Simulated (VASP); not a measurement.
# SrMn2As2 (P-3m1) in VASP: single point with PBEsol

Aim: the single point of SrMn2As2 with PBEsol.

All numbers are computed with VASP 6.6.1; they aren't measurements. Logs are shortened: lines on timing, memory, paths and dates and some standing lists are left out, and cuts for length are marked.

### Step 1. The cell of the first run

The structure is trigonal, space group P-3m1 (No. 164). The conventional cell has a = 4.076 Å, b = 4.076 Å, c = 7.351 Å, α = 90.00°, β = 90.00°, γ = 120.00°. Sr (site symmetry -3m) has 6 As at 3.16 Å and 6 Mn at 3.70 Å and 6 Sr at 4.08 Å within 4.2 Å. Mn (site symmetry 3m) has 4 As at 2.39 to 2.47 Å and 3 Mn at 2.87 Å within 3.2 Å. As (site symmetry 3m) has 4 Mn at 2.39 to 2.47 Å and 3 Sr at 3.16 Å within 3.2 Å.

### Step 2. Single point, PBEsol, collinear spin, ferromagnetic start

Contents of INCAR:

```
SYSTEM = SrMn2As2
  ALGO = Normal
  EDIFF = 1E-6
  ENCUT = 500
  GGA = PS
  GGA_COMPAT = .FALSE.
  ISIF = 2
  ISMEAR = -1
  ISPIN = 2
  LASPH = .TRUE.
  LCHARG = .FALSE.
  LMAXMIX = 4
  LORBIT = 11
  LREAL = .FALSE.
  LWAVE = .FALSE.
  MAGMOM = 0 3.5 3.5 0 0
  NBANDS = 35
  NELM = 200
  PREC = Accurate
  SIGMA = 0.05
```

Contents of KPOINTS:

```
k-points
0
G
  9 9 5
  0 0 0
```

Contents of POSCAR:

```
SrMn2As2
1.0
    4.0763099881      0.0000000000      0.0000000000
   -2.0381549941      3.5301880034      0.0000000000
    0.0000000000      0.0000000000      7.3514670000
Sr Mn As
1 2 2
Direct
    0.0000000000      0.0000000000      0.0000000000
    0.6666666667      0.3333333333      0.3879862138
    0.3333333333      0.6666666667      0.6120137862
    0.6666666667      0.3333333333      0.7133271809
    0.3333333333      0.6666666667      0.2866728191
```

Potentials or basis: VASP PAW PBE potentials, release 64 (Sr_sv, Mn_pv, As).

Run with:

```bash
$ cat potpaw_PBE.64/Sr_sv/POTCAR potpaw_PBE.64/Mn_pv/POTCAR potpaw_PBE.64/As/POTCAR > POTCAR
$ mpirun -np 1 vasp_std > vasp.out
```

OUTCAR:

```text
SYSTEM = SrMn2As2
   EDIFF = 1E-6
   ENCUT = 500
   GGA = PS
   ISIF = 2
   ISMEAR = -1
   ISPIN = 2
   LASPH = .TRUE.
   LORBIT = 11
   LREAL = .FALSE.
   NELM = 200
   PREC = Accurate

 ion  position               nearest neighbor table
   1  0.000  0.000  0.000-   4 3.16   5 3.16   4 3.16   5 3.16   4 3.16   5 3.16   2 3.70   3 3.70
                             3 3.70   2 3.70   2 3.70   3 3.70
   2  0.667  0.333  0.388-   4 2.39   5 2.47   5 2.47   5 2.47   3 2.87   3 2.87   3 2.87   1 3.70
                             1 3.70   1 3.70
   3  0.333  0.667  0.612-   5 2.39   4 2.47   4 2.47   4 2.47   2 2.87   2 2.87   2 2.87   1 3.70
                             1 3.70   1 3.70
   4  0.667  0.333  0.713-   2 2.39   3 2.47   3 2.47   3 2.47   1 3.16   1 3.16   1 3.16
   5  0.333  0.667  0.287-   3 2.39   2 2.47   2 2.47   2 2.47   1 3.16   1 3.16   1 3.16

  LATTYP: Found a hexagonal cell.
 ALAT       =     4.0763099881
 C/A-ratio  =     1.8034612239

  Lattice vectors:

 A1 = (   4.0763099881,   0.0000000000,   0.0000000000)
 A2 = (  -2.0381549941,   3.5301880034,   0.0000000000)
 A3 = (   0.0000000000,   0.0000000000,   7.3514670000)

Analysis of symmetry for initial positions (statically):
=====================================================================
 Subroutine PRICEL returns:
 Original cell was already a primitive cell.

 Routine SETGRP: Setting up the symmetry group for a
 hexagonal supercell.

 Subroutine GETGRP returns: Found 12 space group operations
 (whereof 12 operations were pure point group operations)
 out of a pool of 24 trial point group operations.

The static configuration has the point symmetry D_3d.

Analysis of symmetry for dynamics (positions and initial velocities):
=====================================================================
 Subroutine PRICEL returns:
 Original cell was already a primitive cell.

 Routine SETGRP: Setting up the symmetry group for a
 hexagonal supercell.

 Subroutine GETGRP returns: Found 12 space group operations
 (whereof 12 operations were pure point group operations)
 out of a pool of 24 trial point group operations.

The dynamic configuration has the point symmetry D_3d.

Analysis of structural, dynamic, and magnetic symmetry:
=====================================================================
 Subroutine PRICEL returns:
 Original cell was already a primitive cell.

 Routine SETGRP: Setting up the symmetry group for a
 hexagonal supercell.

 Subroutine GETGRP returns: Found 12 space group operations
 (whereof 12 operations were pure point group operations)
 out of a pool of 24 trial point group operations.

The overall configuration has the point symmetry D_3d.

 Subroutine INISYM returns: Found 12 space group operations
 (whereof 12 operations are pure point group operations),
 and found     1 'primitive' translations

----------------------------------------------------------------------------------------

                                     Primitive cell

  volume of cell :     105.7886

  direct lattice vectors                    reciprocal lattice vectors
     4.076309988  0.000000000  0.000000000     0.245319910  0.141635516  0.000000000
    -2.038154994  3.530188003  0.000000000     0.000000000  0.283271032  0.000000000
     0.000000000  0.000000000  7.351467000     0.000000000  0.000000000  0.136027272

  length of vectors
     4.076309988  4.076309988  7.351467000     0.283271032  0.283271032  0.136027272

  position of ions in fractional coordinates (direct lattice)
     0.000000000  0.000000000  0.000000000
     0.666666667  0.333333333  0.387986214
     0.333333333  0.666666667  0.612013786
     0.666666667  0.333333333  0.713327181
     0.333333333  0.666666667  0.286672819

  ion indices of the primitive-cell ions
   primitive index   ion index
                 1           1
                 2           2
                 3           3
                 4           4
                 5           5

----------------------------------------------------------------------------------------

 KPOINTS: k-points

Automatic generation of k-mesh.
 Grid dimensions read from file:
 generate k-points for:    9    9    5

 Generating k-lattice:

  Cartesian coordinates                     Fractional coordinates (reciprocal lattice)
     0.027257768  0.015737280  0.000000000     0.111111111  0.000000000  0.000000000
     0.000000000  0.031474559  0.000000000     0.000000000  0.111111111  0.000000000
     0.000000000  0.000000000  0.027205454     0.000000000  0.000000000  0.200000000

  Length of vectors
     0.031474559  0.031474559  0.027205454

  Shift w.r.t. Gamma in fractional coordinates (k-lattice)
     0.000000000  0.000000000  0.000000000

 Subroutine IBZKPT returns following result:
 ===========================================

 Found     50 irreducible k-points:

 Following reciprocal coordinates:
            Coordinates               Weight
  0.000000  0.000000  0.000000      1.000000
  0.111111  0.000000  0.000000      6.000000
  0.222222 -0.000000  0.000000      6.000000
  0.333333 -0.000000  0.000000      6.000000
  0.444444 -0.000000  0.000000      6.000000
  0.111111  0.111111  0.000000      6.000000
[... 16 lines left out ...]
  0.222222  0.111111  0.200000     12.000000
 -0.111111  0.333333  0.200000     12.000000
 [... further k-points ...]
   k-points           NKPTS =     50   k-points in BZ     NKDIM =     50   number of bands    NBANDS=     35
   number of dos      NEDOS =    301   number of ions     NIONS =      5
   total plane-waves  NPLWV =  48600
   dimension x,y,z NGX =    30 NGY =   30 NGZ =   54
   dimension x,y,z NGXF=    60 NGYF=   60 NGZF=  108
   ions per type =               1   2   2
   NGX,Y,Z   is equivalent  to a cutoff of  12.24, 12.24, 12.21 a.u.
   NGXF,Y,Z  is equivalent  to a cutoff of  24.47, 24.47, 24.42 a.u.
 SYSTEM =  SrMn2As2
   PREC   = accura    normal or accurate (medium, high low for compatibility)
   ISTART =      0    job   : 0-new  1-cont  2-samecut
   ICHARG =      2    charge: 1-file 2-atom 10-const
   ISPIN  =      2    spin polarized calculation?
   LNONCOLLINEAR =      F non collinear calculations
   LSORBIT =      F    spin-orbit coupling
   LASPH  =      T    aspherical Exc in radial PAW
   ENCUT  =  500.0 eV  36.75 Ry    6.06 a.u.   7.43  7.43 13.40*2*pi/ulx,y,z
   NELM   =    200;   NELMIN=  2; NELMDL= -5     # of ELM steps
   EDIFF  = 0.1E-05   stopping-criterion for ELM
   LREAL  =      F    real-space projection
[... 7 lines left out ...]
   TEBEG  =    0.0;   TEEND  =   0.0 temperature during run
   PSTRESS=    0.0 pullay stress
   NELECT =      46.0000    total number of electrons
   NUPDOWN=      -1.0000    fix difference up-down
   EMIN   =  10.00;   EMAX   =-10.00  energy-range for DOS
   EFERMI =   0.00;   METHOD = LEGACY
   ISMEAR =    -1;   SIGMA  =   0.05  broadening in eV -4-tet -1-fermi 0-gaus
   EFERMI_NEDOS =   21; number of points for ismear=-14 and -15
   IALGO  =     38    algorithm
   IMIX   =      4    mixing-type and parameters
     AMIX     =   0.40;   BMIX     =  1.00
     AMIX_MAG =   1.60;   BMIX_MAG =  1.00
  volume/ion in A,a.u.               =      21.16       142.78
  Fermi-wavevector in a.u.,A,eV,Ry     =   1.240265  2.343761 20.929255  1.538257
  Thomas-Fermi vector in A             =   2.374713
   LORBIT       =     11    0 simple, 1 ext, 2 COOP (PROOUT), +10 PAW based schemes
   GGA     = PS    functional components
   LHFCALC =     F    Hartree Fock is set to
   AEXX    =    0.0000 exact exchange contribution
   IVDW    =     0    specifies the selected vdW correction
   LEPSILON=     F    determine dielectric tensor
   LRPA    =     F    only Hartree local field effects (RPA)
 spin polarized calculation
  energy-cutoff  :      500.00
  volume of cell :      105.79
 maximum number of plane-waves:      2721
 NGX is ok and might be reduce to    30
   NGX = 15   NGY = 15   NGZ = 27

 number of electron      46.0000037 magnetization       5.5210686

 Free energy of the ion-electron system (eV)
  ---------------------------------------------------
  ext. energy  EPLUGINS =         0.00000000
  ---------------------------------------------------
  free energy    TOTEN  =       -33.46885320 eV

  energy without entropy =      -33.43656411  energy(sigma->0) =      -33.45270865

 E-fermi :   4.8213     XC(G=0): -10.2976

 val. band max:        4.8165978006   @ k =   0.0000   0.0000   0.4000
 cond. band min:       4.8383235163   @ k =   0.4444   0.1111   0.4000
 fundamental gap:      0.0217257156
 Fermi energy:         4.8213287721

 spin component 1

 k-point     1 :       0.0000    0.0000    0.0000
  band No.  band energies     occupation
      1     -44.2599      1.00000
      2     -44.2599      1.00000
      3     -44.2231      1.00000
      4     -44.2231      1.00000
      5     -44.0878      1.00000
      6     -44.0542      1.00000
[... 27 lines left out ...]
     34       8.9689      0.00000
     35       8.9689      0.00000

 k-point     2 :       0.1111    0.0000    0.0000
  band No.  band energies     occupation
      1     -44.2605      1.00000
      2     -44.2597      1.00000
      3     -44.2247      1.00000
      4     -44.2227      1.00000
      5     -44.0864      1.00000
      6     -44.0547      1.00000
[... 27 lines left out ...]
     34       9.1439      0.00000
     35       9.4483      0.00000
[... 796 lines left out ...]
     34      10.5450      0.00000
     35      11.0868      0.00000

 k-point    24 :      -0.1111    0.3333    0.2000
  band No.  band energies     occupation
      1     -44.2633      1.00000
      2     -44.2580      1.00000
      3     -44.2322      1.00000
      4     -44.2208      1.00000
      5     -44.0795      1.00000
      6     -44.0579      1.00000
[... 27 lines left out ...]
     34       9.9456      0.00000
     35      10.6090      0.00000

 [... further k-points ...]

 spin component 2

 k-point     1 :       0.0000    0.0000    0.0000
  band No.  band energies     occupation
      1     -41.4668      1.00000
      2     -41.4288      1.00000
      3     -41.3074      1.00000
      4     -41.3074      1.00000
      5     -41.2651      1.00000
      6     -41.2651      1.00000
[... 27 lines left out ...]
     34       9.4896      0.00000
     35       9.4896      0.00000

 k-point     2 :       0.1111    0.0000    0.0000
  band No.  band energies     occupation
      1     -41.4662      1.00000
      2     -41.4305      1.00000
      3     -41.3081      1.00000
      4     -41.3061      1.00000
      5     -41.2659      1.00000
      6     -41.2646      1.00000
[... 27 lines left out ...]
     34       9.4739      0.00000
     35      10.0126      0.00000
[... 796 lines left out ...]
     34      10.6680      0.00000
     35      11.4931      0.00000

 k-point    24 :      -0.1111    0.3333    0.2000
  band No.  band energies     occupation
      1     -41.4626      1.00000
      2     -41.4388      1.00000
      3     -41.3114      1.00000
      4     -41.2996      1.00000
      5     -41.2703      1.00000
      6     -41.2624      1.00000
[... 27 lines left out ...]
     34      10.3042      0.00000
     35      11.1305      0.00000

 [... further k-points ...]

------------------------ aborting loop because EDIFF is reached ----------------------------------------

  FORCE on cell =-STRESS in cart. coord.  units (eV):
  Direction    XX          YY          ZZ          XY          YZ          ZX
  --------------------------------------------------------------------------------------
  -------------------------------------------------------------------------------------
  Total       -2.7355670     -2.7355670     -2.4009697      0.0000000     -0.0000000      0.0000000
  in kB      -41.4303771    -41.4303771    -36.3628751      0.0000000     -0.0000000      0.0000000
  external PRESSURE =     -39.7412098 kB  Pullay stress =       0.0000000 kB

 VOLUME and BASIS-vectors are now :
 -----------------------------------------------------------------------------
  energy-cutoff  :      500.00
  volume of cell :      105.79
      direct lattice vectors                 reciprocal lattice vectors
     4.076309988  0.000000000  0.000000000     0.245319910  0.141635516  0.000000000
    -2.038154994  3.530188003  0.000000000     0.000000000  0.283271032  0.000000000
     0.000000000  0.000000000  7.351467000     0.000000000  0.000000000  0.136027272

 POSITION                                       TOTAL-FORCE (eV/Angst)
 -----------------------------------------------------------------------------------
      0.00000      0.00000      0.00000         0.000000      0.000000      0.000000
      2.03815      1.17673      2.85227         0.000000      0.000000     -0.006915
     -0.00000      2.35346      4.49920         0.000000     -0.000000      0.006915
      2.03815      1.17673      5.24400        -0.000000      0.000000      0.010369
     -0.00000      2.35346      2.10747         0.000000      0.000000     -0.010369
 -----------------------------------------------------------------------------------
    total drift:                               -0.000000     -0.000000      0.000000

  FREE ENERGIE OF THE ION-ELECTRON SYSTEM (eV)
  ---------------------------------------------------
  free  energy   TOTEN  =       -33.4688532012 eV

  energy  without entropy=      -33.4365641053  energy(sigma->0) =      -33.45270865

 total charge

# of ion       s       p       d       tot
------------------------------------------
    1        2.011   5.747   0.250   8.008
    2        0.294   6.251   5.099  11.644
    3        0.294   6.251   5.099  11.644
    4        1.204   1.602   0.051   2.856
    5        1.204   1.602   0.051   2.856
--------------------------------------------------
tot          5.007  21.453  10.549  37.009

 magnetization (x)

# of ion       s       p       d       tot
------------------------------------------
    1       -0.001  -0.002   0.006   0.002
    2        0.027   0.025   2.681   2.732
    3        0.027   0.025   2.681   2.732
    4       -0.004  -0.113   0.011  -0.106
    5       -0.004  -0.113   0.011  -0.106
--------------------------------------------------
tot          0.045  -0.177   5.388   5.255
```

Run time: 13 min. Hardware: 1 thread of Intel Xeon 8259CL, shared host; peak memory 0.44 GiB.

Results:

* Free energy: -33.4689 eV
* Pressure: -4.0 GPa
* Largest force: 0.010 eV/Å
* Net moment: 5.52 μB per cell
* Site moments: Sr +0.00; Mn +2.73; As -0.11 μB
* Valence electrons inside the program's atomic spheres: Sr 8.01; Mn 11.64; As 2.86

Forces in eV/Å, atoms in the order of the input:
```
Sr   0.000  0.000  0.000
Mn   0.000  0.000 -0.007
Mn   0.000  0.000  0.007
As   0.000  0.000  0.010
As   0.000  0.000 -0.010
```

Stress tensor (GPa, compression positive):
```
-4.14  0.00  0.00
 0.00 -4.14  0.00
 0.00  0.00 -3.64
```

Levels at points of the mesh, in eV from the Fermi level:
Spin up:
| k point | band 23 | band 24 | band 25 | band 26 | band 27 | band 28 | band 29 | band 30 |
| --- | --- | --- | --- | --- | --- | --- | --- | --- |
| (0.00, 0.00, 0.00) | -1.13 | 0.84 | 0.84 | 1.29 | 1.84 | 2.16 | 2.16 | 2.67 |
Spin down:
```tsv
k point	band 16	band 17	band 18	band 19	band 20	band 21	band 22	band 23	band 24	band 25
(0.00, 0.00, 0.00)	-2.40	-2.36	-2.36	-0.13	-0.13	0.87	1.17	1.17	1.57	2.40
```

Caveat: the cell stands under tension; the PAW data sets were made with another functional, which shifts forces and pressure a little; the run started ferromagnetic, and an antiferromagnetic order may lie lower in energy.
